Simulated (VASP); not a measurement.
# Lattice of BW2 across functionals and dispersion corrections, part 3 of 3

Which functional gives the lattice of BW2 as experiment finds it, and is a dearer one worth its cost? The start is a cell from a database of measured crystal structures.

VASP 6.6.1, plane waves and PAW; the level of theory is named at each step.

Still holding for the runs below: The k-mesh is coarse for a metal.

So far. Step 4 (Relaxation with r2SCAN): It ends at 12.16 Å³/atom, -0.8 % from the start, with 0.04 GPa left. The conventional cell has a = 5.549 and c = 4.740 Å. Step 5 (Relaxation with r2SCAN + rVV10): It ends at 12.13 Å³/atom, -1.0 % from the start, with 0.01 GPa left. The conventional cell has a = 5.545 and c = 4.736 Å. Against plain r2SCAN, the dispersion term moves a by -0.1 % and c by -0.1 %.

## (6) Relaxation with rev-vdW-DF2

This step: rev-vdW-DF2; plane waves and PAW (B, W) (VASP 6.6.1).

rev-vdW-DF2 revises the exchange of vdW-DF2 for solids.

File INCAR:

```
SYSTEM = BW2
PREC = Accurate
ENCUT = 520
EDIFF = 1E-06
NELM = 100
ISMEAR = -1
SIGMA = 0.05
LREAL = .FALSE.
ALGO = Normal
GGA = MK
AGGAC = 0
LUSE_VDW = .TRUE.
PARAM1 = 0.1234
PARAM2 = 0.711357
ZAB_VDW = -1.8867
LASPH = .TRUE.
NBANDS = 21
LORBIT = 11
LWAVE = .FALSE.
LCHARG = .FALSE.
KPAR = 4
IBRION = 2
NSW = 60
ISIF = 3
EDIFFG = -0.01
```

File POSCAR:

```
BW2
1.0
   -2.7840000000      2.7840000000      2.3720000000
    2.7840000000     -2.7840000000      2.3720000000
    2.7840000000      2.7840000000     -2.3720000000
B W
2 4
Direct
    0.2500000000      0.2500000000      0.0000000000
    0.7500000000      0.7500000000      0.0000000000
    0.6692000000      0.1692000000      0.8384000000
    0.1692000000      0.3308000000      0.5000000000
    0.3308000000      0.8308000000      0.1616000000
    0.8308000000      0.6692000000      0.5000000000
```

File KPOINTS:

```
Automatic mesh
0
Gamma
5 5 5
0 0 0
```

The projector-augmented-wave data sets are B and W (PBE family, release 64).

Launch:

```
$ mpirun -np 4 vasp_std
```

The program printed:

```text
[banner, memory and clock lines left out]
running    4 mpi-ranks, on    1 nodes
[...]
[... a notice as in an earlier step ...]

 [... a notice as in an earlier step ...]

 LDA part: xc-table for (Slater+PW92), standard interpolation
 POSCAR, INCAR and KPOINTS ok, starting setup
[...]
entering main loop
       N       E                     dE             d eps       ncg     rms          rms(c)
DAV:   1     0.105597451308E+03    0.10560E+03   -0.13506E+04   756   0.130E+03
DAV:   2    -0.511817620575E+02   -0.15678E+03   -0.14729E+03   914   0.315E+02
DAV:   3    -0.634971800281E+02   -0.12315E+02   -0.11665E+02  1080   0.652E+01
DAV:   4    -0.638309096592E+02   -0.33373E+00   -0.33063E+00  1067   0.109E+01
[...]
DAV:  11    -0.585831564503E+02   -0.10562E-04   -0.27134E-04  1027   0.870E-02    0.346E-02
DAV:  12    -0.585831470204E+02    0.94299E-05   -0.45719E-05   993   0.363E-02    0.396E-03
DAV:  13    -0.585831469950E+02    0.25405E-07   -0.32061E-06   832   0.105E-02
   1 F= -.58583147E+02 E0= -.58570362E+02  d E =-.585831E+02
[... from here on, the cycles between the ionic steps are left out ...]
   2 F= -.58585593E+02 E0= -.58573655E+02  d E =-.244594E-02
   3 F= -.58586386E+02 E0= -.58574167E+02  d E =-.323902E-02
   4 F= -.58585923E+02 E0= -.58573786E+02  d E =0.463049E-03
   5 F= -.58586509E+02 E0= -.58574315E+02  d E =-.122935E-03
[...]
reached required accuracy - stopping structural energy minimisation
```

Wall time 2.7 min (4 MPI ranks of Intel Xeon 6975P-C (Granite Rapids), shared host); peak memory 1.9 GiB.

Parts of OUTCAR (step 6):

```text
  Total       -0.0036700     -0.0036700      0.0464101      0.0000000      0.0000000      0.0000000
  in kB       -0.0799383     -0.0799383      1.0108814      0.0000000      0.0000000      0.0000000
  external PRESSURE =       0.2836682 kB  Pullay stress =       0.0000000 kB

 POSITION                                       TOTAL-FORCE (eV/Angst)
 -----------------------------------------------------------------------------------
      0.00000      0.00000      1.18920         0.000000     -0.000000     -0.000000
      0.00000      0.00000      3.56759        -0.000000      0.000000     -0.000000
      0.93640      3.71701      0.00000         0.003566      0.003566     -0.000000
      1.84420      0.93640     -0.00000        -0.003566      0.003566     -0.000000
      1.84420     -0.93640      2.37839        -0.003566     -0.003566      0.000000
      0.93640      1.84420      2.37839         0.003566     -0.003566     -0.000000
 -----------------------------------------------------------------------------------
    total drift:                               -0.000000      0.000000     -0.000000

  FREE ENERGIE OF THE ION-ELECTRON SYSTEM (eV)
  ---------------------------------------------------
  free  energy   TOTEN  =       -58.5865089542 eV

  energy  without entropy=      -58.5621208129  energy(sigma->0) =      -58.57431488

[... 2 parts as in an earlier step ...]

[... 2 further parts left out ...]
[key lines of the parts left out:]
E-fermi :   8.2555
```

It ends at 12.26 Å³/atom, under 0.05 % from the start, with 0.03 GPa left. The conventional cell has a = 5.561 and c = 4.757 Å.

## (7) Relaxation with PBEsol + D3(BJ)

This step: PBEsol with D3(BJ); plane waves and PAW (B, W) (VASP 6.6.1).

A dispersion term adds the long-range attraction that semilocal functionals lack. D3 with Becke-Johnson damping keeps a finite attraction at short range.

INCAR, as its differences from that of step 6:

```diff
@@ -9,10 +9,6 @@
 ALGO = Normal
-GGA = MK
-AGGAC = 0
-LUSE_VDW = .TRUE.
-PARAM1 = 0.1234
-PARAM2 = 0.711357
-ZAB_VDW = -1.8867
+GGA = PS
+IVDW = 12
+NBANDS = 21
 LASPH = .TRUE.
-NBANDS = 21
 LORBIT = 11
```

POSCAR is that of step 6.

KPOINTS is that of step 6.

Launch:

```
$ mpirun -np 4 vasp_std
```

The program printed:

```text
[... set-up lines as in an earlier step ...]
 entering main loop
       N       E                     dE             d eps       ncg     rms          rms(c)
[... 13 cycles as in an earlier step ...]
   1 F= -.74895069E+02 E0= -.74882250E+02  d E =-.748951E+02
[... from here on, the cycles between the ionic steps are left out ...]
   2 F= -.73911720E+02 E0= -.73899519E+02  d E =0.983349E+00
   3 F= -.75009534E+02 E0= -.74996830E+02  d E =-.114465E+00
   4 F= -.75009776E+02 E0= -.74997065E+02  d E =-.114707E+00
   5 F= -.75009759E+02 E0= -.74997045E+02  d E =-.114690E+00
   6 F= -.75011910E+02 E0= -.74999892E+02  d E =-.215152E-02
   7 F= -.75012341E+02 E0= -.75000150E+02  d E =-.258261E-02
   8 F= -.75012166E+02 E0= -.74999994E+02  d E =0.175485E-03
   9 F= -.75012378E+02 E0= -.75000192E+02  d E =-.364676E-04
[...]
reached required accuracy - stopping structural energy minimisation
```

The job ended after 32 s (4 MPI ranks; peak memory 0.97 GiB).

From OUTCAR (step 7):

```text
 Edisp (eV)   -3.56452

 Edisp (eV)   -3.57025

  Total       0.01259     0.01259    -0.00503     0.00000     0.00000     0.00000
  in kB       0.28473     0.28473    -0.11370     0.00000     0.00000     0.00000
  external pressure =        0.15 kB  Pullay stress =        0.00 kB

 POSITION                                       TOTAL-FORCE (eV/Angst)
 -----------------------------------------------------------------------------------
      0.00000      0.00000      1.17298        -0.000000     -0.000000     -0.000000
      0.00000      0.00000      3.51894        -0.000000     -0.000000     -0.000000
      0.92404      3.67143      0.00000        -0.000430     -0.000430     -0.000000
      1.82335      0.92404     -0.00000         0.000430     -0.000430     -0.000000
      1.82335     -0.92404      2.34596         0.000430      0.000430      0.000000
      0.92404      1.82335      2.34596        -0.000430      0.000430     -0.000000
 -----------------------------------------------------------------------------------
    total drift:                               -0.000000      0.000000      0.000000

  FREE ENERGIE OF THE ION-ELECTRON SYSTEM (eV)
  ---------------------------------------------------
  free  energy   TOTEN  =       -75.0123776874 eV

  energy  without entropy=      -74.9880070623  energy(sigma->0) =      -75.00019237

[... 2 parts as in an earlier step ...]

[... 2 further parts left out ...]
[key lines of the parts left out:]
E-fermi :   8.6222
```

Dispersion corrections of this kind ignore metallic screening and tend to overbind metals.

It ends at 11.81 Å³/atom, -3.7 % from the start, with 0.02 GPa left. The conventional cell has a = 5.495 and c = 4.692 Å. Against plain PBEsol, the dispersion term moves a by -0.7 % and c by -0.7 %.

## (8) The cells as a table

This step: relaxed cells at several levels; plane waves and PAW (VASP 6.6.1).

No new run; the numbers come from the runs before.

Lengths are those of the conventional cell; cost is the wall time of each run, as given at its step, times its ranks, without the set-up around it. Results by level, by row:

| level | volume (Å³/atom) | change from the start (%) | a (Å) | c (Å) | cost (core minutes) |
| --- | --- | --- | --- | --- | --- |
| LDA | 11.95 | -2.5 | 5.515 | 4.716 | 1.53 |
| PBEsol | 12.06 | -1.6 | 5.534 | 4.726 | 1.47 |
| r2SCAN | 12.16 | -0.8 | 5.549 | 4.74 | 3.93 |
| r2SCAN + rVV10 | 12.13 | -1 | 5.545 | 4.736 | 13.5 |
| rev-vdW-DF2 | 12.26 | 0 | 5.561 | 4.757 | 10.7 |
| PBEsol + D3(BJ) | 11.81 | -3.7 | 5.495 | 4.692 | 2.13 |

## (9) Outcome

| Property | Result |
| --- | --- |
| volume, LDA | 11.95 Å³/atom |
| volume, PBEsol | 12.06 Å³/atom |
| volume, r2SCAN | 12.16 Å³/atom |
| volume, r2SCAN + rVV10 | 12.13 Å³/atom |
| volume, rev-vdW-DF2 | 12.26 Å³/atom |
| volume, PBEsol + D3(BJ) | 11.81 Å³/atom |

For BW2 the levels give volumes between 11.81 Å³/atom (PBEsol + D3(BJ)) and 12.26 Å³/atom (rev-vdW-DF2), a spread of 3.8 %, while the cost of the finished runs spans a factor of 9.2. Against the volume of the start, a cell from experiment, rev-vdW-DF2 comes nearest (under 0.05 %) and PBEsol + D3(BJ) lies farthest (-3.7 %); thermal expansion is in that cell alone. Within 2 % of it: PBEsol, r2SCAN, r2SCAN + rVV10 and rev-vdW-DF2. The costs hold the number of ionic steps as well as the price of the functional. Against the listed lengths the levels give a from -1.3 % to -0.1 % and c from -1.1 % to +0.3 %. Adding rVV10 to r2SCAN changes the volume by -0.3 % (a by -0.1 % and c by -0.1 %). Adding D3(BJ) to PBEsol changes the volume by -2.1 % (a by -0.7 % and c by -0.7 %). Pairwise corrections of the D and TS kind ignore the screening in a metal, so they may overbind here. Within 0.02 Å all end in space group I4/mcm; the runs can't lower the symmetry of the start. The k-sampling is coarse for a metal, so the Fermi level, pressures and the shape of the cell carry errors. Spin-orbit coupling is left out. Each is a single relaxation on the plane waves of the start cell, so larger changes of volume carry a basis-set error that was not tested here. Zero-point and thermal expansion are not included.

[Lines on the potential files, build, host, timing and source positions are cut from VASP's logs without a mark.]

[Logs are printed without paths, hosts, clocks, repeated set-up lines and the standing remarks that a program may print on its own settings, such as how far it seeks lower states.]

[Hosts, paths, dates, database ids (printed as entryN), source tags and the programs' standing remarks are cut or masked in the printed files.]

[A measured line is paired with the nearest computed mode of its activity, which favours agreement.]

[In band tables of VASP the shares of atoms and orbitals are scaled to a sum of 1 inside the atoms' spheres.]
